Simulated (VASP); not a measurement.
# PdS2 (Pbca) in VASP: notebook

The runs below take PdS2 through single point, with PBEsol, LDA.

Program: VASP 6.6.1. These are calculated values, not measurements. Logs are shortened: lines on timing, memory, paths and dates and some standing lists are left out, and cuts for length are marked.

### Step 1. The cell of the first run

It takes space group Pbca (No. 61, orthorhombic). The conventional cell has a = 5.460 Å, b = 5.541 Å, c = 7.531 Å, α = 90.00°, β = 90.00°, γ = 90.00°. Within 3.0 Å of Pd (site symmetry -1) lie 4 S at 2.30 Å. S (site symmetry 1) has 1 S at 2.04 Å and 2 Pd at 2.30 Å within 2.7 Å.

### Step 2. Single point, PBEsol

Input file INCAR:

```
SYSTEM = PdS2
ALGO     = Normal         ! electronic algorithm
EDIFF    = 1E-6           ! SCF threshold, eV
ENCUT    = 520            ! plane-wave cutoff, eV
GGA      = PS             ! functional
ISIF     = 2              ! what is computed and relaxed
ISMEAR   = -1             ! smearing method
LASPH    = .True.         ! aspherical terms in the spheres
LCHARG   = .True.         ! write CHGCAR
LELF     = .True.         ! ELF
LREAL    = .False.        ! projectors in reciprocal space
LVHAR    = .True.       
LWAVE    = .False.        ! write WAVECAR
NBANDS   = 56             ! bands
NELM     = 100            ! most SCF steps
PREC     = Accurate       ! precision mode
SIGMA    = 0.05           ! smearing width, eV
```

Input file KPOINTS:

```
k-points
0
Gamma
  5 5 4
  0 0 0
```

Input file POSCAR:

```
PdS2
1.0
    5.4600000000      0.0000000000      0.0000000000
    0.0000000000      5.5410000000      0.0000000000
    0.0000000000      0.0000000000      7.5310000000
Pd S
4 8
Direct
    0.0000000000      0.5000000000      0.5000000000
    0.5000000000      0.5000000000      0.0000000000
    0.5000000000      0.0000000000      0.5000000000
    0.0000000000      0.0000000000      0.0000000000
    0.1070000000      0.3880000000      0.9250000000
    0.3930000000      0.6120000000      0.4250000000
    0.6070000000      0.1120000000      0.0750000000
    0.8930000000      0.8880000000      0.5750000000
    0.8930000000      0.6120000000      0.0750000000
    0.6070000000      0.3880000000      0.5750000000
    0.3930000000      0.8880000000      0.9250000000
    0.1070000000      0.1120000000      0.4250000000
```

Potentials or basis: VASP PAW PBE potentials, release 64 (Pd, S).

Started as:

```sh
cat potpaw_PBE.64/Pd/POTCAR potpaw_PBE.64/S/POTCAR > POTCAR
mpirun -np 1 vasp_std > vasp.out
```

OUTCAR:

```text
SYSTEM = PdS2
   EDIFF = 1E-6
   ENCUT = 520
   GGA = PS
   ISIF = 2
   ISMEAR = -1
   LASPH = .True.
   LREAL = .False.
   NELM = 100
   PREC = Accurate

 ion  position               nearest neighbor table
   1  0.000  0.500  0.500-   8 2.30  12 2.30  10 2.30   6 2.30
   2  0.500  0.500  0.000-   7 2.30  11 2.30   9 2.30   5 2.30
   3  0.500  0.000  0.500-   6 2.30  10 2.30   8 2.30  12 2.30
   4  0.000  0.000  0.000-   5 2.30   9 2.30   7 2.30  11 2.30
   5  0.107  0.388  0.925-   9 2.04   4 2.30   2 2.30
   6  0.393  0.612  0.425-  10 2.04   3 2.30   1 2.30
   7  0.607  0.112  0.075-  11 2.04   2 2.30   4 2.30
   8  0.893  0.888  0.575-  12 2.04   1 2.30   3 2.30
   9  0.893  0.612  0.075-   5 2.04   4 2.30   2 2.30
  10  0.607  0.388  0.575-   6 2.04   3 2.30   1 2.30
  11  0.393  0.888  0.925-   7 2.04   2 2.30   4 2.30
  12  0.107  0.112  0.425-   8 2.04   1 2.30   3 2.30

  LATTYP: Found a simple orthorhombic cell.
 ALAT       =     5.4600000000
 B/A-ratio  =     1.0148351648
 C/A-ratio  =     1.3793040293

  Lattice vectors:

 A1 = (   5.4600000000,   0.0000000000,   0.0000000000)
 A2 = (   0.0000000000,   5.5410000000,   0.0000000000)
 A3 = (   0.0000000000,   0.0000000000,   7.5310000000)

Analysis of symmetry for initial positions (statically):
=====================================================================
 Subroutine PRICEL returns:
 Original cell was already a primitive cell.

 Routine SETGRP: Setting up the symmetry group for a
 simple orthorhombic supercell.

 Subroutine GETGRP returns: Found  8 space group operations
 (whereof  2 operations were pure point group operations)
 out of a pool of  8 trial point group operations.

The static configuration has the point symmetry S_2 .
 The point group associated with its full space group is D_2h.

Analysis of symmetry for dynamics (positions and initial velocities):
=====================================================================
 Subroutine PRICEL returns:
 Original cell was already a primitive cell.

 Routine SETGRP: Setting up the symmetry group for a
 simple orthorhombic supercell.

 Subroutine GETGRP returns: Found  8 space group operations
 (whereof  2 operations were pure point group operations)
 out of a pool of  8 trial point group operations.

The dynamic configuration has the point symmetry S_2 .
[... 123 lines left out ...]
   NSW    =      0    number of steps for IOM
   IBRION =     -1    ionic relax: 0-MD 1-quasi-New 2-CG
   NFREE  =      0    steps in history (QN), initial steepest desc. (CG)
   ISIF   =      2    stress and relaxation
   ISYM   =      2    0-nonsym 1-usesym 2-fastsym
   POTIM  = 0.5000    time-step for ionic-motion
   TEBEG  =    0.0;   TEEND  =   0.0 temperature during run
   PSTRESS=    0.0 pullay stress
   NELECT =      88.0000    total number of electrons
   NUPDOWN=      -1.0000    fix difference up-down
   EMIN   =  10.00;   EMAX   =-10.00  energy-range for DOS
   EFERMI =   0.00;   METHOD = LEGACY
   ISMEAR =    -1;   SIGMA  =   0.05  broadening in eV -4-tet -1-fermi 0-gaus
   EFERMI_NEDOS =   21; number of points for ismear=-14 and -15
   IALGO  =     38    algorithm
   IMIX   =      4    mixing-type and parameters
     AMIX     =   0.40;   BMIX     =  1.00
     AMIX_MAG =   1.60;   BMIX_MAG =  1.00
  volume/ion in A,a.u.               =      18.99       128.13
  Fermi-wavevector in a.u.,A,eV,Ry     =   1.192224  2.252977 19.339299  1.421398
  Thomas-Fermi vector in A             =   2.328267
   LORBIT       =      0    0 simple, 1 ext, 2 COOP (PROOUT), +10 PAW based schemes
   GGA     = PS    functional components
   LHFCALC =     F    Hartree Fock is set to
   AEXX    =    0.0000 exact exchange contribution
   IVDW    =     0    specifies the selected vdW correction
   LEPSILON=     F    determine dielectric tensor
   LRPA    =     F    only Hartree local field effects (RPA)
 non-spin polarized calculation
  energy-cutoff  :      520.00
  volume of cell :      227.84
 maximum number of plane-waves:      6164
 NGX is ok and might be reduce to    42
   NGX = 21   NGY = 21   NGZ = 29

 number of electron      87.9999996 magnetization

 Free energy of the ion-electron system (eV)
  ---------------------------------------------------
  ext. energy  EPLUGINS =         0.00000000
  ---------------------------------------------------
  free energy    TOTEN  =       -62.76276746 eV

  energy without entropy =      -62.75248790  energy(sigma->0) =      -62.75762768

 E-fermi :   6.4610     XC(G=0): -10.4451

 val. band max:        6.4387128369   @ k =   0.2000   0.0000   0.0000
 cond. band min:       6.5161371112   @ k =   0.4000   0.4000   0.0000
 fundamental gap:      0.0774242743
 Fermi energy:         6.4610194750

 k-point     1 :       0.0000    0.0000    0.0000
  band No.  band energies     occupation
      1     -10.5213      2.00000
      2     -10.2627      2.00000
      3      -9.5457      2.00000
      4      -9.5342      2.00000
      5      -5.8949      2.00000
      6      -5.7015      2.00000
[... 1405 lines left out ...]
     55      11.3520      0.00000
     56      11.3520      0.00000

 [... further k-points ...]
[... 5 lines left out ...]
  --------------------------------------------------------------------------------------
  -------------------------------------------------------------------------------------
  Total        3.2123520      2.6558987      1.7863245      0.0000000      0.0000000      0.0000000
  in kB       22.5891699     18.6762059     12.5613842      0.0000000      0.0000000      0.0000000
  external PRESSURE =      17.9422533 kB  Pullay stress =       0.0000000 kB

 VOLUME and BASIS-vectors are now :
 -----------------------------------------------------------------------------
  energy-cutoff  :      520.00
  volume of cell :      227.84
      direct lattice vectors                 reciprocal lattice vectors
     5.460000000  0.000000000  0.000000000     0.183150183  0.000000000  0.000000000
     0.000000000  5.541000000  0.000000000     0.000000000  0.180472839  0.000000000
     0.000000000  0.000000000  7.531000000     0.000000000  0.000000000  0.132784491

 POSITION                                       TOTAL-FORCE (eV/Angst)
 -----------------------------------------------------------------------------------
      0.00000      2.77050      3.76550         0.000000      0.000000     -0.000000
      2.73000      2.77050      0.00000         0.000000      0.000000     -0.000000
      2.73000      0.00000      3.76550         0.000000      0.000000     -0.000000
      0.00000      0.00000      0.00000         0.000000      0.000000     -0.000000
      0.58422      2.14991      6.96617         0.239598     -0.235640     -0.560838
      2.14578      3.39109      3.20067        -0.239598      0.235640     -0.560838
      3.31422      0.62059      0.56483         0.239598      0.235640      0.560838
      4.87578      4.92041      4.33033        -0.239598     -0.235640      0.560838
      4.87578      3.39109      0.56483        -0.239598      0.235640      0.560838
      3.31422      2.14991      4.33033         0.239598     -0.235640      0.560838
      2.14578      4.92041      6.96617        -0.239598     -0.235640     -0.560838
      0.58422      0.62059      3.20067         0.239598      0.235640     -0.560838
 -----------------------------------------------------------------------------------
    total drift:                                0.000000      0.000000     -0.000000

  FREE ENERGIE OF THE ION-ELECTRON SYSTEM (eV)
  ---------------------------------------------------
  free  energy   TOTEN  =       -62.7627674627 eV

  energy  without entropy=      -62.7524879030  energy(sigma->0) =      -62.75762768
```

OSZICAR:

```text
N       E                     dE             d eps       ncg     rms          rms(c)
DAV:   1     0.556292294791E+03    0.55629E+03   -0.40902E+04  3024   0.142E+03
DAV:   2    -0.218029494318E+02   -0.57810E+03   -0.55649E+03  3448   0.295E+02
DAV:   3    -0.638676838937E+02   -0.42065E+02   -0.41226E+02  3664   0.781E+01
DAV:   4    -0.648510194667E+02   -0.98334E+00   -0.97903E+00  3520   0.134E+01
DAV:   5    -0.648758254754E+02   -0.24806E-01   -0.24795E-01  3688   0.208E+00    0.330E+01
DAV:   6    -0.633166874487E+02    0.15591E+01   -0.10278E+01  3432   0.209E+01    0.201E+01
DAV:   7    -0.629918307510E+02    0.32486E+00   -0.42174E+00  3296   0.156E+01    0.917E+00
DAV:   8    -0.627747136755E+02    0.21712E+00   -0.53996E-01  3408   0.489E+00    0.110E+00
DAV:   9    -0.627624497305E+02    0.12264E-01   -0.94401E-02  3512   0.175E+00    0.471E-01
DAV:  10    -0.627627380720E+02   -0.28834E-03   -0.10050E-02  3416   0.472E-01    0.319E-01
DAV:  11    -0.627630387811E+02   -0.30071E-03   -0.23576E-03  3472   0.298E-01    0.154E-01
DAV:  12    -0.627627565015E+02    0.28228E-03   -0.75214E-04  3424   0.210E-01    0.609E-02
DAV:  13    -0.627627723189E+02   -0.15817E-04   -0.24045E-04  3496   0.701E-02    0.373E-02
DAV:  14    -0.627627666255E+02    0.56934E-05   -0.16287E-05  3424   0.251E-02    0.141E-02
DAV:  15    -0.627627674627E+02   -0.83718E-06   -0.40351E-06  3008   0.798E-03
   1 F= -.62762767E+02 E0= -.62757628E+02  d E =-.102796E-01
```

Run time: 3.5 min. Hardware: 1 thread of Intel Xeon 6975P-C (Granite Rapids), shared host; peak memory 0.44 GiB.

Results:

```yaml
Free_energy: -62.7628 eV
Pressure: 1.8 GPa
Largest_force: 0.654 eV/Å
Band_gap_on_the_k_mesh: zero (band 44 reaches 6.54 eV, above the bottom of band 45 at 6.52 eV)
```

Forces in eV/Å, atoms in the order of the input:
```
Pd   0.000  0.000  0.000
Pd   0.000  0.000  0.000
Pd   0.000  0.000  0.000
Pd   0.000  0.000  0.000
S    0.240 -0.236 -0.561
S   -0.240  0.236 -0.561
S    0.240  0.236  0.561
S   -0.240 -0.236  0.561
S   -0.240  0.236  0.561
S    0.240 -0.236  0.561
S   -0.240 -0.236 -0.561
S    0.240  0.236 -0.561
```

Caveat: the PAW data sets were made with another functional, which shifts forces and pressure a little.

### Step 3. Single point, LDA

Input file INCAR:

```
SYSTEM = PdS2
PREC = Accurate ; ENCUT = 520
EDIFF = 1E-7 ; ISMEAR = -1
SIGMA = 0.05 ; LREAL = .FALSE.
LASPH = .TRUE. ; NELM = 80
ALGO = Normal ; ISIF = 2
LWAVE = .FALSE. ; LCHARG = .TRUE.
GGA = CA ; LELF = .TRUE.
LVHAR = .TRUE. ; NBANDS = 56
```

Input file KPOINTS:

```
regular mesh
0
G
  5 5 4
  0 0 0
```

POSCAR is that of step 2.

Potentials or basis: VASP PAW LDA potentials, release 64 (Pd, S).

Started as:

```sh
cat potpaw_LDA.64/Pd/POTCAR potpaw_LDA.64/S/POTCAR > POTCAR
mpirun -np 1 vasp_std > vasp.out
```

Run time: 3 min. Hardware: 1 thread of Intel Xeon 6975P-C (Granite Rapids), shared host; peak memory 0.39 GiB.

Results (log left out):

| Property | Result |
| --- | --- |
| Free energy | -67.4138 eV |
| Pressure | -0.8 GPa |
| Largest force | 0.565 eV/Å |
| Band gap on the k mesh | zero (band 44 reaches 6.46 eV, above the bottom of band 45 at 6.41 eV) |

Forces in eV/Å, atoms in the order of the input:
```
Pd   0.000  0.000  0.000
Pd   0.000  0.000  0.000
Pd   0.000  0.000  0.000
Pd   0.000  0.000  0.000
S    0.255 -0.245 -0.440
S   -0.255  0.245 -0.440
S    0.255  0.245  0.440
S   -0.255 -0.245  0.440
S   -0.255  0.245  0.440
S    0.255 -0.245  0.440
S   -0.255 -0.245 -0.440
S    0.255  0.245 -0.440
```

Stress tensor (GPa, compression positive):
```
-0.69  0.00  0.00
 0.00 -1.18  0.00
 0.00  0.00 -0.62
```

Levels at points of the mesh, in eV from the Fermi level:
| k point | band 42 | band 43 | band 44 | band 45 | band 46 | band 47 |
| --- | --- | --- | --- | --- | --- | --- |
| (0.00, 0.00, 0.00) | -1.22 | -1.18 | 0.09 | 1.21 | 1.33 | 1.47 |
| (0.00, 0.00, 0.50) | -1.59 | -1.05 | -1.05 | 0.87 | 0.87 | 1.76 |
